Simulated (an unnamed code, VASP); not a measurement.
**Cross-check of H15W3C3S4N3 (P-1) between VASP and the unnamed code**

Aim: how closely do two programs agree when they are given the same cell, functional and k mesh? The cell is taken from a series of runs on this material, whose earlier steps may have relaxed, scaled, displaced or heated it; both programs get it as it stands.

Method: plane waves, with VASP 6.6.1 beside it; PBE with D4, in the unnamed code.

## 1. The structure

The cell holds 56 atoms: 30 H, 6 W, 6 C, 8 S and 6 N. Its edges and angles: a = 9.027 Å, b = 9.116 Å, c = 9.500 Å, α = 103.5°, β = 116.7°, γ = 106.1°. It derives from H15W3C3S4N3 (P-1), repeated 1×1×1. As first built, before any earlier steps moved the atoms or strained the cell (in the runner's words): H15W3C3S4N3, space group P-1, measured structure (Crystallography Open Database), 1 x 1 x 1 conventional cells; positions as measured.

Structure file:

```cif
data_structure
_symmetry_space_group_name_H-M 'P 1'
_symmetry_Int_Tables_number 1
_cell_length_a 9.0268
_cell_length_b 9.1157
_cell_length_c 9.4998
_cell_angle_alpha 103.476
_cell_angle_beta 116.680
_cell_angle_gamma 106.085
_cell_volume 610.20
loop_
_atom_site_label
_atom_site_type_symbol
_atom_site_fract_x
_atom_site_fract_y
_atom_site_fract_z
_atom_site_occupancy
H1 H 0.02502 0.48239 0.36609 1
H2 H 0.97498 0.51761 0.63391 1
H3 H 0.81609 0.43388 0.31588 1
H4 H 0.18391 0.56612 0.68412 1
H5 H 0.63784 0.98456 0.95737 1
H6 H 0.36216 0.01544 0.04263 1
H7 H 0.83669 0.04698 0.97762 1
H8 H 0.16331 0.95302 0.02238 1
H9 H 0.47198 0.85779 0.51824 1
H10 H 0.52802 0.14221 0.48176 1
H11 H 0.39318 0.84114 0.32286 1
H12 H 0.60682 0.15886 0.67714 1
H13 H 0.83320 0.29771 0.07478 1
H14 H 0.16680 0.70229 0.92522 1
H15 H 0.93787 0.50257 0.08798 1
H16 H 0.06213 0.49743 0.91202 1
H17 H 0.70701 0.42075 0.03505 1
H18 H 0.29299 0.57925 0.96495 1
H19 H 0.63301 0.79050 0.73119 1
H20 H 0.36699 0.20950 0.26881 1
H21 H 0.57996 0.69848 0.86020 1
H22 H 0.42004 0.30152 0.13980 1
H23 H 0.80336 0.76048 0.89630 1
H24 H 0.19664 0.23952 0.10370 1
H25 H 0.23656 0.58187 0.31298 1
H26 H 0.76344 0.41813 0.68702 1
H27 H 0.45240 0.58215 0.44528 1
H28 H 0.54760 0.41785 0.55472 1
H29 H 0.37760 0.56212 0.23126 1
H30 H 0.62240 0.43788 0.76874 1
W31 W 0.97044 0.77877 0.41241 1
W32 W 0.02956 0.22123 0.58759 1
W33 W 0.89074 0.98978 0.27371 1
W34 W 0.10926 0.01022 0.72629 1
W35 W 0.76538 0.91512 0.46562 1
W36 W 0.23462 0.08488 0.53438 1
C37 C 0.84332 0.42531 0.11253 1
C38 C 0.15668 0.57469 0.88747 1
C39 C 0.68688 0.79218 0.86070 1
C40 C 0.31312 0.20782 0.13930 1
C41 C 0.37850 0.62189 0.34592 1
C42 C 0.62150 0.37811 0.65408 1
S43 S 0.70798 0.11974 0.33885 1
S44 S 0.29202 0.88026 0.66115 1
S45 S 0.65668 0.70980 0.18135 1
S46 S 0.34332 0.29020 0.81865 1
S47 S 0.09414 0.86780 0.24309 1
S48 S 0.90586 0.13220 0.75691 1
S49 S 0.86054 0.72651 0.59846 1
S50 S 0.13946 0.27349 0.40154 1
N51 N 0.91218 0.50295 0.29826 1
N52 N 0.08782 0.49705 0.70174 1
N53 N 0.75028 0.95956 0.99141 1
N54 N 0.24972 0.04044 0.00859 1
N55 N 0.47517 0.80621 0.41168 1
N56 N 0.52483 0.19379 0.58832 1
```

## 2. VASP: single point, PBE with D4, pair 1

A single point takes one fixed geometry, so differences don't come from the geometry; what else differs is listed under the comparison.

Lines of VASP's logs that name or quote its potential files are left out.

Contents of INCAR:

```
SYSTEM = H15W3C3S4N3
PREC = Accurate
ENCUT = 600
EDIFF = 1E-06
NELM = 120
ISMEAR = 0
SIGMA = 0.05
LREAL = Auto
ALGO = Normal
GGA = PE
IVDW = 13
NBANDS = 128
LASPH = .TRUE.
LORBIT = 11
LWAVE = .FALSE.
LCHARG = .FALSE.
ISIF = 2
GGA_COMPAT = .FALSE.
EFERMI = MIDGAP
KPAR = 8
```

Contents of POSCAR:

```
H15W3C3S4N3
1.0
    9.0267800000      0.0121800000      0.0020300000
   -2.5374500000      8.7553000000      0.0379500000
   -4.2623400000     -3.5735600000      7.7012300000
H W C S N
30 6 6 8 6
Direct
    0.0250200000      0.4823900000      0.3660900000
    0.9749800000      0.5176100000      0.6339100000
    0.8160900000      0.4338800000      0.3158800000
    0.1839100000      0.5661200000      0.6841200000
    0.6378400000      0.9845600000      0.9573700000
    0.3621600000      0.0154400000      0.0426300000
    0.8366900000      0.0469800000      0.9776200000
    0.1633100000      0.9530200000      0.0223800000
    0.4719800000      0.8577900000      0.5182400000
    0.5280200000      0.1422100000      0.4817600000
    0.3931800000      0.8411400000      0.3228600000
    0.6068200000      0.1588600000      0.6771400000
    0.8332000000      0.2977100000      0.0747800000
    0.1668000000      0.7022900000      0.9252200000
    0.9378700000      0.5025700000      0.0879800000
    0.0621300000      0.4974300000      0.9120200000
    0.7070100000      0.4207500000      0.0350500000
    0.2929900000      0.5792500000      0.9649500000
    0.6330100000      0.7905000000      0.7311900000
    0.3669900000      0.2095000000      0.2688100000
    0.5799600000      0.6984800000      0.8602000000
    0.4200400000      0.3015200000      0.1398000000
    0.8033600000      0.7604800000      0.8963000000
    0.1966400000      0.2395200000      0.1037000000
    0.2365600000      0.5818700000      0.3129800000
    0.7634400000      0.4181300000      0.6870200000
    0.4524000000      0.5821500000      0.4452800000
    0.5476000000      0.4178500000      0.5547200000
    0.3776000000      0.5621200000      0.2312600000
    0.6224000000      0.4378800000      0.7687400000
    0.9704400000      0.7787700000      0.4124100000
    0.0295600000      0.2212300000      0.5875900000
    0.8907400000      0.9897800000      0.2737100000
    0.1092600000      0.0102200000      0.7262900000
    0.7653800000      0.9151200000      0.4656200000
    0.2346200000      0.0848800000      0.5343800000
    0.8433200000      0.4253100000      0.1125300000
    0.1566800000      0.5746900000      0.8874700000
    0.6868800000      0.7921800000      0.8607000000
    0.3131200000      0.2078200000      0.1393000000
    0.3785000000      0.6218900000      0.3459200000
    0.6215000000      0.3781100000      0.6540800000
    0.7079800000      0.1197400000      0.3388500000
    0.2920200000      0.8802600000      0.6611500000
    0.6566800000      0.7098000000      0.1813500000
    0.3433200000      0.2902000000      0.8186500000
    0.0941400000      0.8678000000      0.2430900000
    0.9058600000      0.1322000000      0.7569100000
    0.8605400000      0.7265100000      0.5984600000
    0.1394600000      0.2734900000      0.4015400000
    0.9121800000      0.5029500000      0.2982600000
    0.0878200000      0.4970500000      0.7017400000
    0.7502800000      0.9595600000      0.9914100000
    0.2497200000      0.0404400000      0.0085900000
    0.4751700000      0.8062100000      0.4116800000
    0.5248300000      0.1937900000      0.5883200000
```

Contents of KPOINTS:

```
Automatic mesh
0
Gamma
2 2 2
0 0 0
```

Potentials, in the order of the species: H, W, C, S and N (PBE family, release 64).

Launch:

```bash
> mpirun -np 8 vasp_std
```

Numbers of over 12 decimals in the logs are rounded to 6 here.

The program printed:

```text
[banner, memory and clock lines left out]
running    8 mpi-ranks, on    1 nodes
[...]
|                                                                             |
|           W    W    AA    RRRRR   N    N  II  N    N   GGGG   !!!           |
|           W    W   A  A   R    R  NN   N  II  NN   N  G    G  !!!           |
|           W    W  A    A  R    R  N N  N  II  N N  N  G       !!!           |
|           W WW W  AAAAAA  RRRRR   N  N N  II  N  N N  G  GGG   !            |
|           WW  WW  A    A  R   R   N   NN  II  N   NN  G    G                |
|           W    W  A    A  R    R  N    N  II  N    N   GGGG   !!!           |
|                                                                             |
|     For optimal performance we recommend to set                             |
|       NCORE = 2 up to number-of-cores-per-socket                            |
|     NCORE specifies how many cores store one orbital (NPAR=cpu/NCORE).      |
|     This setting can greatly improve the performance of VASP for DFT.       |
|     The default, NCORE=1 might be grossly inefficient on modern             |
|     multi-core architectures or massively parallel machines. Do your        |
|     Unfortunately you need to use the default for GW and RPA                |
|     calculations (for HF NCORE is supported but not extensively tested      |
|     yet).                                                                   |
|                                                                             |

 LDA part: xc-table for (Slater+PW92), standard interpolation
 POSCAR, INCAR and KPOINTS ok, starting setup
[...]
entering main loop
       N       E                     dE             d eps       ncg     rms          rms(c)
DAV:   1     0.870324500679E+03    0.87032E+03   -0.80035E+04  2048   0.129E+03
DAV:   2    -0.253427745671E+03   -0.11238E+04   -0.10653E+04  2520   0.278E+02
DAV:   3    -0.358794187324E+03   -0.10537E+03   -0.10396E+03  2560   0.873E+01
DAV:   4    -0.361572587982E+03   -0.27784E+01   -0.27619E+01  2672   0.151E+01
[...]
DAV:  15    -0.335071550145E+03   -0.66733E-04   -0.12437E-04  2464   0.367E-02    0.136E-02
DAV:  16    -0.335071554955E+03   -0.48107E-05   -0.15671E-05  2432   0.130E-02    0.729E-03
DAV:  17    -0.335071555521E+03   -0.56595E-06   -0.10896E-06  1856   0.334E-03
   1 F= -.34201647E+03 E0= -.34201647E+03  d E =-.192282E-13
```

From OUTCAR (step 2):

```text
  Edisp (eV):   -6.94492

  Total      -2.14028    -2.02717    -1.87129     0.04074     0.13579    -0.05796
  in kB      -5.61966    -5.32266    -4.91338     0.10697     0.35654    -0.15218
  external pressure =       -5.29 kB  Pullay stress =        0.00 kB

 POSITION                                       TOTAL-FORCE (eV/Angst)
 -----------------------------------------------------------------------------------
     -2.55859      2.91553      2.83770         0.001056      0.015423      0.016200
      4.78558      2.27839      4.90351        -0.001056     -0.015423     -0.016200
      4.91933      2.67987      2.45079        -0.003148      0.017547     -0.000311
     -2.69234      2.51405      5.29042         0.003148     -0.017547      0.000311
     -0.82127      5.20667      7.41159        -0.001655     -0.009891      0.013910
      3.04826     -0.01275      0.32962         0.001655      0.009891     -0.013910
      3.26646     -3.07207      7.53236         0.005208     -0.003214      0.015051
     -1.03947      8.26599      0.20885        -0.005208      0.003214     -0.015051
     -0.12505      5.66400      4.02460         0.010255      0.003003      0.011603
      2.35204     -0.47008      3.71661        -0.010255     -0.003003     -0.011603
      0.03866      6.21546      2.51914         0.020230      0.005061      0.002588
      2.18833     -1.02154      5.22207        -0.020230     -0.005061     -0.002588
      6.44695      2.34946      0.58889         0.001906      0.008287     -0.007622
     -4.21996      2.84446      7.15232        -0.001906     -0.008287      0.007622
[...]
-----------------------------------------------------------------------------------
    total drift:                                0.000000      0.000000      0.000000

  FREE ENERGIE OF THE ION-ELECTRON SYSTEM (eV)
  ---------------------------------------------------
  free  energy   TOTEN  =      -342.0164747639 eV

  energy  without entropy=     -342.0164747639  energy(sigma->0) =     -342.01647476

[... 2 further parts left out ...]
```

This run has no spin polarisation, so a moment on W, if there is one, isn't seen. The data set W keeps the semicore shell frozen, which is cheaper and a little less accurate.

[end of part 1 of 3]

[Lines on the potential files, build, host, timing and source positions are cut from VASP's logs without a mark.]

[Logs are printed without paths, hosts, clocks, repeated set-up lines and the standing remarks that a program may print on its own settings, such as how far it seeks lower states.]

[Hosts, paths, dates, database ids (printed as entryN), source tags and the programs' standing remarks are cut or masked in the printed files.]

[VASP runs that did not converge can be left out without a line of their own.]
